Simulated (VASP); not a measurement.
# LaBi2ClO4 (P4/mmm) in VASP: notebook

The runs below take LaBi2ClO4 through single point, with PBEsol+U.

Program: VASP 6.6.1. These are calculated values, not measurements. Logs are shortened: lines on timing, memory, paths and dates and some standing lists are left out, and cuts for length are marked.

## (1) The cell of the first run

It takes space group P4/mmm (No. 123, tetragonal). The conventional cell has a = 3.937 Å, b = 3.937 Å, c = 9.012 Å, α = 90.00°, β = 90.00°, γ = 90.00°. Bi (site symmetry 4mm) has 4 O at 2.24 Å within 3.0 Å. Within 3.3 Å of La (site symmetry 4/mmm) lie 8 O at 2.48 Å. Within 4.6 Å of Cl (site symmetry 4/mmm) lie 8 Bi at 3.38 Å and 8 O at 3.59 Å and 4 Cl at 3.94 Å and 2 La at 4.51 Å. Within 3.1 Å of O (site symmetry 2mm) lie 2 Bi at 2.24 Å and 2 La at 2.48 Å and 5 O at 2.78 to 3.02 Å.

## (2) Single point, PBEsol+U

The input, INCAR:

```
SYSTEM = LaBi2ClO4
PREC = Accurate ; ENCUT = 520
EDIFF = 1E-6 ; ISMEAR = -1
SIGMA = 0.05 ; LREAL = .FALSE.
LASPH = .TRUE. ; NELM = 150
ALGO = Normal ; ISIF = 2
LWAVE = .FALSE. ; LCHARG = .FALSE.
LMAXMIX = 6 ; LDAU = .TRUE.
LDAUTYPE = 2 ; LDAUL = -1 3 -1 -1
LDAUU = 0 2 0 0 ; LDAUJ = 0 0 0 0
LDAUPRINT = 1 ; GGA = PS
NBANDS = 46
```

The input, KPOINTS:

```
Automatic mesh
0
G
  7 7 3
  0 0 0
```

The input, POSCAR:

```
LaBi2ClO4
1.0
    3.9371499668      0.0000000000      0.0000000000
    0.0000000000      3.9371499668      0.0000000000
    0.0000000000      0.0000000000      9.0121581065
Bi La Cl O
2 1 1 4
Direct
    0.5000000000      0.5000000000      0.7131003354
    0.5000000000      0.5000000000      0.2868996646
    0.0000000000      0.0000000000      0.0000000000
    0.0000000000      0.0000000000      0.5000000000
    0.5000000000      0.0000000000      0.8325794260
    0.5000000000      0.0000000000      0.1674205740
    0.0000000000      0.5000000000      0.8325794260
    0.0000000000      0.5000000000      0.1674205740
```

Potentials or basis: VASP PAW PBE potentials, release 64 (Bi_d, La, Cl, O).

On the command line:

```
$ cat potpaw_PBE.64/Bi_d/POTCAR potpaw_PBE.64/La/POTCAR potpaw_PBE.64/Cl/POTCAR potpaw_PBE.64/O/POTCAR > POTCAR
$ mpirun -np 1 vasp_std > vasp.out
```

OUTCAR:

```text
SYSTEM = LaBi2ClO4
   PREC = Accurate
   ENCUT = 520
   EDIFF = 1E-6
   ISMEAR = -1
   LREAL = .FALSE.
   LASPH = .TRUE.
   NELM = 150
   ISIF = 2
   GGA = PS

 ion  position               nearest neighbor table
   1  0.500  0.500  0.713-   5 2.24   7 2.24   5 2.24   7 2.24   3 3.80   3 3.80   3 3.80   3 3.80
                             2 3.84
   2  0.500  0.500  0.287-   6 2.24   8 2.24   6 2.24   8 2.24   3 3.80   3 3.80   3 3.80   3 3.80
                             1 3.84
   3  0.000  0.000  0.000-   5 2.48   6 2.48   7 2.48   8 2.48   7 2.48   8 2.48   5 2.48   6 2.48
                             1 3.80   2 3.80   1 3.80   2 3.80   1 3.80   2 3.80   1 3.80   2 3.80
   4  0.000  0.000  0.500-
   5  0.500  0.000  0.833-   1 2.24   1 2.24   3 2.48   3 2.48
   6  0.500  0.000  0.167-   2 2.24   2 2.24   3 2.48   3 2.48
   7  0.000  0.500  0.833-   1 2.24   1 2.24   3 2.48   3 2.48
   8  0.000  0.500  0.167-   2 2.24   2 2.24   3 2.48   3 2.48

  LATTYP: Found a simple tetragonal cell.
 ALAT       =     3.9371499668
 C/A-ratio  =     2.2890055453

  Lattice vectors:

 A1 = (   3.9371499668,   0.0000000000,   0.0000000000)
 A2 = (   0.0000000000,   3.9371499668,   0.0000000000)
 A3 = (   0.0000000000,   0.0000000000,   9.0121581065)

Analysis of symmetry for initial positions (statically):
=====================================================================
 Subroutine PRICEL returns:
 Original cell was already a primitive cell.

 Routine SETGRP: Setting up the symmetry group for a
 simple tetragonal supercell.

 Subroutine GETGRP returns: Found 16 space group operations
 (whereof 16 operations were pure point group operations)
 out of a pool of 16 trial point group operations.

The static configuration has the point symmetry D_4h.

Analysis of symmetry for dynamics (positions and initial velocities):
=====================================================================
 Subroutine PRICEL returns:
 Original cell was already a primitive cell.

 Routine SETGRP: Setting up the symmetry group for a
 simple tetragonal supercell.

 Subroutine GETGRP returns: Found 16 space group operations
 (whereof 16 operations were pure point group operations)
 out of a pool of 16 trial point group operations.

The dynamic configuration has the point symmetry D_4h.

 Subroutine INISYM returns: Found 16 space group operations
 (whereof 16 operations are pure point group operations),
 and found     1 'primitive' translations

----------------------------------------------------------------------------------------

                                     Primitive cell

  volume of cell :     139.6988

  direct lattice vectors                    reciprocal lattice vectors
     3.937149967  0.000000000  0.000000000     0.253990833  0.000000000  0.000000000
     0.000000000  3.937149967  0.000000000     0.000000000  0.253990833  0.000000000
[... 116 lines left out ...]
   LORBIT       =      0    0 simple, 1 ext, 2 COOP (PROOUT), +10 PAW based schemes
 LDA+U is selected, type is set to LDAUTYPE =  2
   angular momentum for each species LDAUL =    -1    3   -1   -1
   U (eV)           for each species LDAUU =   0.0  2.0  0.0  0.0
   J (eV)           for each species LDAUJ =   0.0  0.0  0.0  0.0
   GGA     = PS    functional components
   LHFCALC =     F    Hartree Fock is set to
   AEXX    =    0.0000 exact exchange contribution
   IVDW    =     0    specifies the selected vdW correction
   LEPSILON=     F    determine dielectric tensor
   LRPA    =     F    only Hartree local field effects (RPA)
 non-spin polarized calculation
  energy-cutoff  :      520.00
  volume of cell :      139.70
 maximum number of plane-waves:      3809
 NGX is ok and might be reduce to    30
   NGX = 15   NGY = 15   NGZ = 33

atom =   3  type =  2  l = 3

 onsite density matrix

spin component  1

  0.0108  0.0000 -0.0039  0.0000 -0.0000  0.0000  0.0000
  0.0000  0.0071 -0.0000 -0.0000  0.0000 -0.0000 -0.0000
 -0.0039 -0.0000  0.0136  0.0000 -0.0000  0.0000 -0.0000
  0.0000 -0.0000  0.0000  0.0135 -0.0000 -0.0000  0.0000
 -0.0000  0.0000 -0.0000 -0.0000  0.0136 -0.0000  0.0039
  0.0000 -0.0000  0.0000 -0.0000 -0.0000  0.0417 -0.0000
  0.0000 -0.0000 -0.0000  0.0000  0.0039 -0.0000  0.0108

spin component  2

  0.0108  0.0000 -0.0039  0.0000 -0.0000  0.0000  0.0000
  0.0000  0.0071 -0.0000 -0.0000  0.0000 -0.0000 -0.0000
 -0.0039 -0.0000  0.0136  0.0000 -0.0000  0.0000 -0.0000
  0.0000 -0.0000  0.0000  0.0135 -0.0000 -0.0000  0.0000
 -0.0000  0.0000 -0.0000 -0.0000  0.0136 -0.0000  0.0039
  0.0000 -0.0000  0.0000 -0.0000 -0.0000  0.0417 -0.0000
  0.0000 -0.0000 -0.0000  0.0000  0.0039 -0.0000  0.0108

 occupancies and eigenvectors

  o =  0.0071  v =  0.0000  0.0000  0.0000  0.0000  0.0000  0.0000  0.0000  0.0000  1.0000 -0.0000  0.0000  0.0000  0.0000 -0.0000      0.0000  0.0000  0.0000  0.0000  0.0000  0.0000  0.0000  0.0000  0.0000  0.0000  0.0000  0.0000  0.0000  0.0000
  o =  0.0071  v =  0.0000  1.0000  0.0000  0.0000  0.0000  0.0000  0.0000  0.0000  0.0000  0.0000  0.0000  0.0000  0.0000  0.0000      0.0000  0.0000  0.0000  0.0000  0.0000  0.0000  0.0000  0.0000  0.0000  0.0000  0.0000  0.0000  0.0000  0.0000
  o =  0.0081  v =  0.0000 -0.0000  0.0000  0.0000 -0.5756 -0.0000  0.8177  0.0000  0.0000  0.0000  0.0000  0.0000  0.0000  0.0000      0.0000  0.0000  0.0000  0.0000  0.0000  0.0000  0.0000  0.0000  0.0000  0.0000  0.0000  0.0000  0.0000  0.0000
  o =  0.0081  v =  0.0000  0.0000  0.0000  0.0000  0.0000  0.0000  0.0000  0.0000  0.0000  0.0000  0.0000 -0.5756  0.0000  0.8177      0.0000  0.0000  0.0000  0.0000  0.0000  0.0000  0.0000  0.0000  0.0000  0.0000  0.0000  0.0000  0.0000  0.0000
  o =  0.0081  v = -0.8177  0.0000 -0.5756  0.0000 -0.0000  0.0000  0.0000  0.0000  0.0000  0.0000  0.0000  0.0000  0.0000  0.0000      0.0000  0.0000  0.0000  0.0000  0.0000  0.0000  0.0000  0.0000  0.0000  0.0000  0.0000  0.0000  0.0000  0.0000
  o =  0.0081  v =  0.0000  0.0000  0.0000  0.0000  0.0000  0.0000  0.0000 -0.8177  0.0000 -0.5756  0.0000 -0.0000  0.0000  0.0000      0.0000  0.0000  0.0000  0.0000  0.0000  0.0000  0.0000  0.0000  0.0000  0.0000  0.0000  0.0000  0.0000  0.0000
  o =  0.0135  v =  0.0000 -0.0000  0.0000  1.0000 -0.0000 -0.0000 -0.0000  0.0000  0.0000  0.0000  0.0000  0.0000  0.0000  0.0000      0.0000  0.0000  0.0000  0.0000  0.0000  0.0000  0.0000  0.0000  0.0000  0.0000  0.0000  0.0000  0.0000  0.0000
  o =  0.0135  v =  0.0000  0.0000  0.0000  0.0000  0.0000  0.0000  0.0000  0.0000 -0.0000  0.0000  1.0000  0.0000  0.0000 -0.0000      0.0000  0.0000  0.0000  0.0000  0.0000  0.0000  0.0000  0.0000  0.0000  0.0000  0.0000  0.0000  0.0000  0.0000
  o =  0.0163  v =  0.0000  0.0000  0.0000  0.0000  0.0000  0.0000  0.0000 -0.5756  0.0000  0.8177 -0.0000  0.0000 -0.0000 -0.0000      0.0000  0.0000  0.0000  0.0000  0.0000  0.0000  0.0000  0.0000  0.0000  0.0000  0.0000  0.0000  0.0000  0.0000
  o =  0.0163  v = -0.5756  0.0000  0.8177 -0.0000  0.0000 -0.0000 -0.0000  0.0000  0.0000  0.0000  0.0000  0.0000  0.0000  0.0000      0.0000  0.0000  0.0000  0.0000  0.0000  0.0000  0.0000  0.0000  0.0000  0.0000  0.0000  0.0000  0.0000  0.0000
  o =  0.0163  v =  0.0000  0.0000  0.0000  0.0000  0.0000  0.0000  0.0000  0.0000  0.0000 -0.0000  0.0000  0.8177 -0.0000  0.5756      0.0000  0.0000  0.0000  0.0000  0.0000  0.0000  0.0000  0.0000  0.0000  0.0000  0.0000  0.0000  0.0000  0.0000
  o =  0.0163  v =  0.0000 -0.0000 -0.0000  0.0000  0.8177 -0.0000  0.5756  0.0000  0.0000  0.0000  0.0000  0.0000  0.0000  0.0000      0.0000  0.0000  0.0000  0.0000  0.0000  0.0000  0.0000  0.0000  0.0000  0.0000  0.0000  0.0000  0.0000  0.0000
  o =  0.0417  v =  0.0000  0.0000  0.0000  0.0000  0.0000  0.0000  0.0000  0.0000  0.0000 -0.0000 -0.0000 -0.0000 -1.0000  0.0000      0.0000  0.0000  0.0000  0.0000  0.0000  0.0000  0.0000  0.0000  0.0000  0.0000  0.0000  0.0000  0.0000  0.0000
  o =  0.0417  v =  0.0000  0.0000 -0.0000 -0.0000 -0.0000 -1.0000 -0.0000  0.0000  0.0000  0.0000  0.0000  0.0000  0.0000  0.0000      0.0000  0.0000  0.0000  0.0000  0.0000  0.0000  0.0000  0.0000  0.0000  0.0000  0.0000  0.0000  0.0000  0.0000

 number of electron      71.9999985 magnetization

 Free energy of the ion-electron system (eV)
  ---------------------------------------------------
  ext. energy  EPLUGINS =         0.00000000
  ---------------------------------------------------
  free energy    TOTEN  =       -52.89563481 eV

  energy without entropy =      -52.89563435  energy(sigma->0) =      -52.89563458

 E-fermi :   5.7365     XC(G=0): -10.5378

 val. band max:        5.0816368669   @ k =   0.4286   0.0000   0.3333
 cond. band min:       6.2669207720   @ k =   0.0000   0.0000   0.0000
 fundamental gap:      1.1852839051
 Fermi energy:         5.7365153935

 k-point     1 :       0.0000    0.0000    0.0000
  band No.  band energies     occupation
      1     -24.3932      2.00000
      2     -16.6834      2.00000
      3     -16.6804      2.00000
      4     -16.5774      2.00000
      5     -16.5516      2.00000
      6     -16.5445      2.00000
[... 969 lines left out ...]
     45      11.5409      0.00000
     46      11.6736      0.00000

------------------------ aborting loop because EDIFF is reached ----------------------------------------

  FORCE on cell =-STRESS in cart. coord.  units (eV):
  Direction    XX          YY          ZZ          XY          YZ          ZX
  --------------------------------------------------------------------------------------
  -------------------------------------------------------------------------------------
  Total        0.2284843      0.2284843      0.1942580      0.0000000     -0.0000000      0.0000000
  in kB        2.6204401      2.6204401      2.2279054      0.0000000     -0.0000000      0.0000000
  external PRESSURE =       2.4895952 kB  Pullay stress =       0.0000000 kB

 VOLUME and BASIS-vectors are now :
 -----------------------------------------------------------------------------
  energy-cutoff  :      520.00
  volume of cell :      139.70
      direct lattice vectors                 reciprocal lattice vectors
     3.937149967  0.000000000  0.000000000     0.253990833  0.000000000  0.000000000
     0.000000000  3.937149967  0.000000000     0.000000000  0.253990833  0.000000000
     0.000000000  0.000000000  9.012158106     0.000000000  0.000000000  0.110961214

 POSITION                                       TOTAL-FORCE (eV/Angst)
 -----------------------------------------------------------------------------------
      1.96857      1.96857      6.42657         0.000000      0.000000     -0.062963
      1.96857      1.96857      2.58559        -0.000000      0.000000      0.062963
      0.00000      0.00000      0.00000        -0.000000     -0.000000      0.000000
      0.00000      0.00000      4.50608        -0.000000     -0.000000      0.000000
      1.96857      0.00000      7.50334        -0.000000     -0.000000      0.004235
      1.96857      0.00000      1.50882        -0.000000     -0.000000     -0.004235
      0.00000      1.96857      7.50334        -0.000000     -0.000000      0.004235
      0.00000      1.96857      1.50882        -0.000000     -0.000000     -0.004235
 -----------------------------------------------------------------------------------
    total drift:                                0.000000      0.000000      0.000000

  FREE ENERGIE OF THE ION-ELECTRON SYSTEM (eV)
  ---------------------------------------------------
  free  energy   TOTEN  =       -52.8956348076 eV

  energy  without entropy=      -52.8956343535  energy(sigma->0) =      -52.89563458
```

Wall time 3.2 min (1 thread of Intel Xeon Platinum 8259CL at 2.50GHz (Skylake/Cascade Lake), shared host); peak memory 0.32 GiB.

What came out:

```
Free energy            : -52.8956 eV
Pressure               : 0.2 GPa
Largest force          : 0.063 eV/Å
Band gap on the k mesh : 1.19 eV (least direct gap 1.48 eV)
```

Forces in eV/Å, atoms in the order of the input:
```
Bi   0.000  0.000 -0.063
Bi   0.000  0.000  0.063
La   0.000  0.000  0.000
Cl   0.000  0.000  0.000
O    0.000  0.000  0.004
O    0.000  0.000 -0.004
O    0.000  0.000  0.004
O    0.000  0.000 -0.004
```

Eigenvalues of the final occupation matrices:
| site | spin | trace | eigenvalues |
| --- | --- | --- | --- |
| site 3 f | 1 | 0.11 | 0.01 0.01 0.01 0.01 0.02 0.02 0.04 |
| site 3 f | 2 | 0.11 | 0.01 0.01 0.01 0.01 0.02 0.02 0.04 |

Caveat: the PAW data sets were made with another functional, which shifts forces and pressure a little; spin-orbit coupling is left out, which moves the levels of the heavy elements.

## (3) Single point, PBEsol+U

The input, INCAR:

```
  PREC = Accurate
  ENCUT = 520
  EDIFF = 1E-6
  ISMEAR = -1
  SIGMA = 0.05
  LREAL = False
  LASPH = True
  NELM = 150
  ALGO = Normal
  ISIF = 2
  LWAVE = False
  LCHARG = False
  LMAXMIX = 6
  LDAU = True
  LDAUTYPE = 2
  LDAUL = -1 3 -1 -1
  LDAUU = 0 3 0 0
  LDAUJ = 0 0 0 0
  LDAUPRINT = 1
  GGA = PS
  NBANDS = 46
```

The input, KPOINTS:

```
Automatic mesh
0
Gamma
  7 7 3
```

The input, POSCAR:

```
LaBi2ClO4
1.0
    3.9387765292      0.0000000000      0.0000000000
    0.0000000000      3.9387765292      0.0000000000
    0.0000000000      0.0000000000      9.0156761381
Bi La Cl O
2 1 1 4
Direct
    0.5000000000      0.5000000000      0.7129566635
    0.5000000000      0.5000000000      0.2870433365
    0.0000000000      0.0000000000      0.0000000000
    0.0000000000      0.0000000000      0.5000000000
    0.5000000000      0.0000000000      0.8323422422
    0.5000000000      0.0000000000      0.1676577578
    0.0000000000      0.5000000000      0.8323422422
    0.0000000000      0.5000000000      0.1676577578
```

Potentials or basis: VASP PAW PBE potentials, release 64 (Bi_d, La, Cl, O).

On the command line:

```
$ cat potpaw_PBE.64/Bi_d/POTCAR potpaw_PBE.64/La/POTCAR potpaw_PBE.64/Cl/POTCAR potpaw_PBE.64/O/POTCAR > POTCAR
$ mpirun -np 1 vasp_std > vasp.out
```

Wall time 3 min (1 thread of Intel Xeon Platinum 8259CL at 2.50GHz (Skylake/Cascade Lake), shared host); peak memory 0.32 GiB.

It converged, with:

```yaml
Free_energy: -52.7923 eV
Pressure: 0.3 GPa
Largest_force: 0.062 eV/Å
Band_gap_on_the_k_mesh: 1.18 eV (least direct gap 1.47 eV)
```

Forces on the atoms (eV/Å):
```
Bi   0.000  0.000 -0.062
Bi   0.000  0.000  0.062
La   0.000  0.000  0.000
Cl   0.000  0.000  0.000
O    0.000  0.000 -0.010
O    0.000  0.000  0.010
O    0.000  0.000 -0.010
O    0.000  0.000  0.010
```

Levels at points of the mesh, in eV from the valence-band top:
| k point | band 34 | band 35 | band 36 | band 37 | band 38 | band 39 |
| --- | --- | --- | --- | --- | --- | --- |
| (0.00, 0.00, 0.00) | -0.31 | -0.31 | -0.29 | 1.18 | 3.92 | 5.60 |

Eigenvalues of the final occupation matrices:
| site | spin | trace | eigenvalues |
| --- | --- | --- | --- |
| site 3 f | 1 | 0.10 | 0.01 0.01 0.01 0.01 0.01 0.01 0.04 |
| site 3 f | 2 | 0.10 | 0.01 0.01 0.01 0.01 0.01 0.01 0.04 |

Caveat: the PAW data sets were made with another functional, which shifts forces and pressure a little; spin-orbit coupling is left out, which moves the levels of the heavy elements.
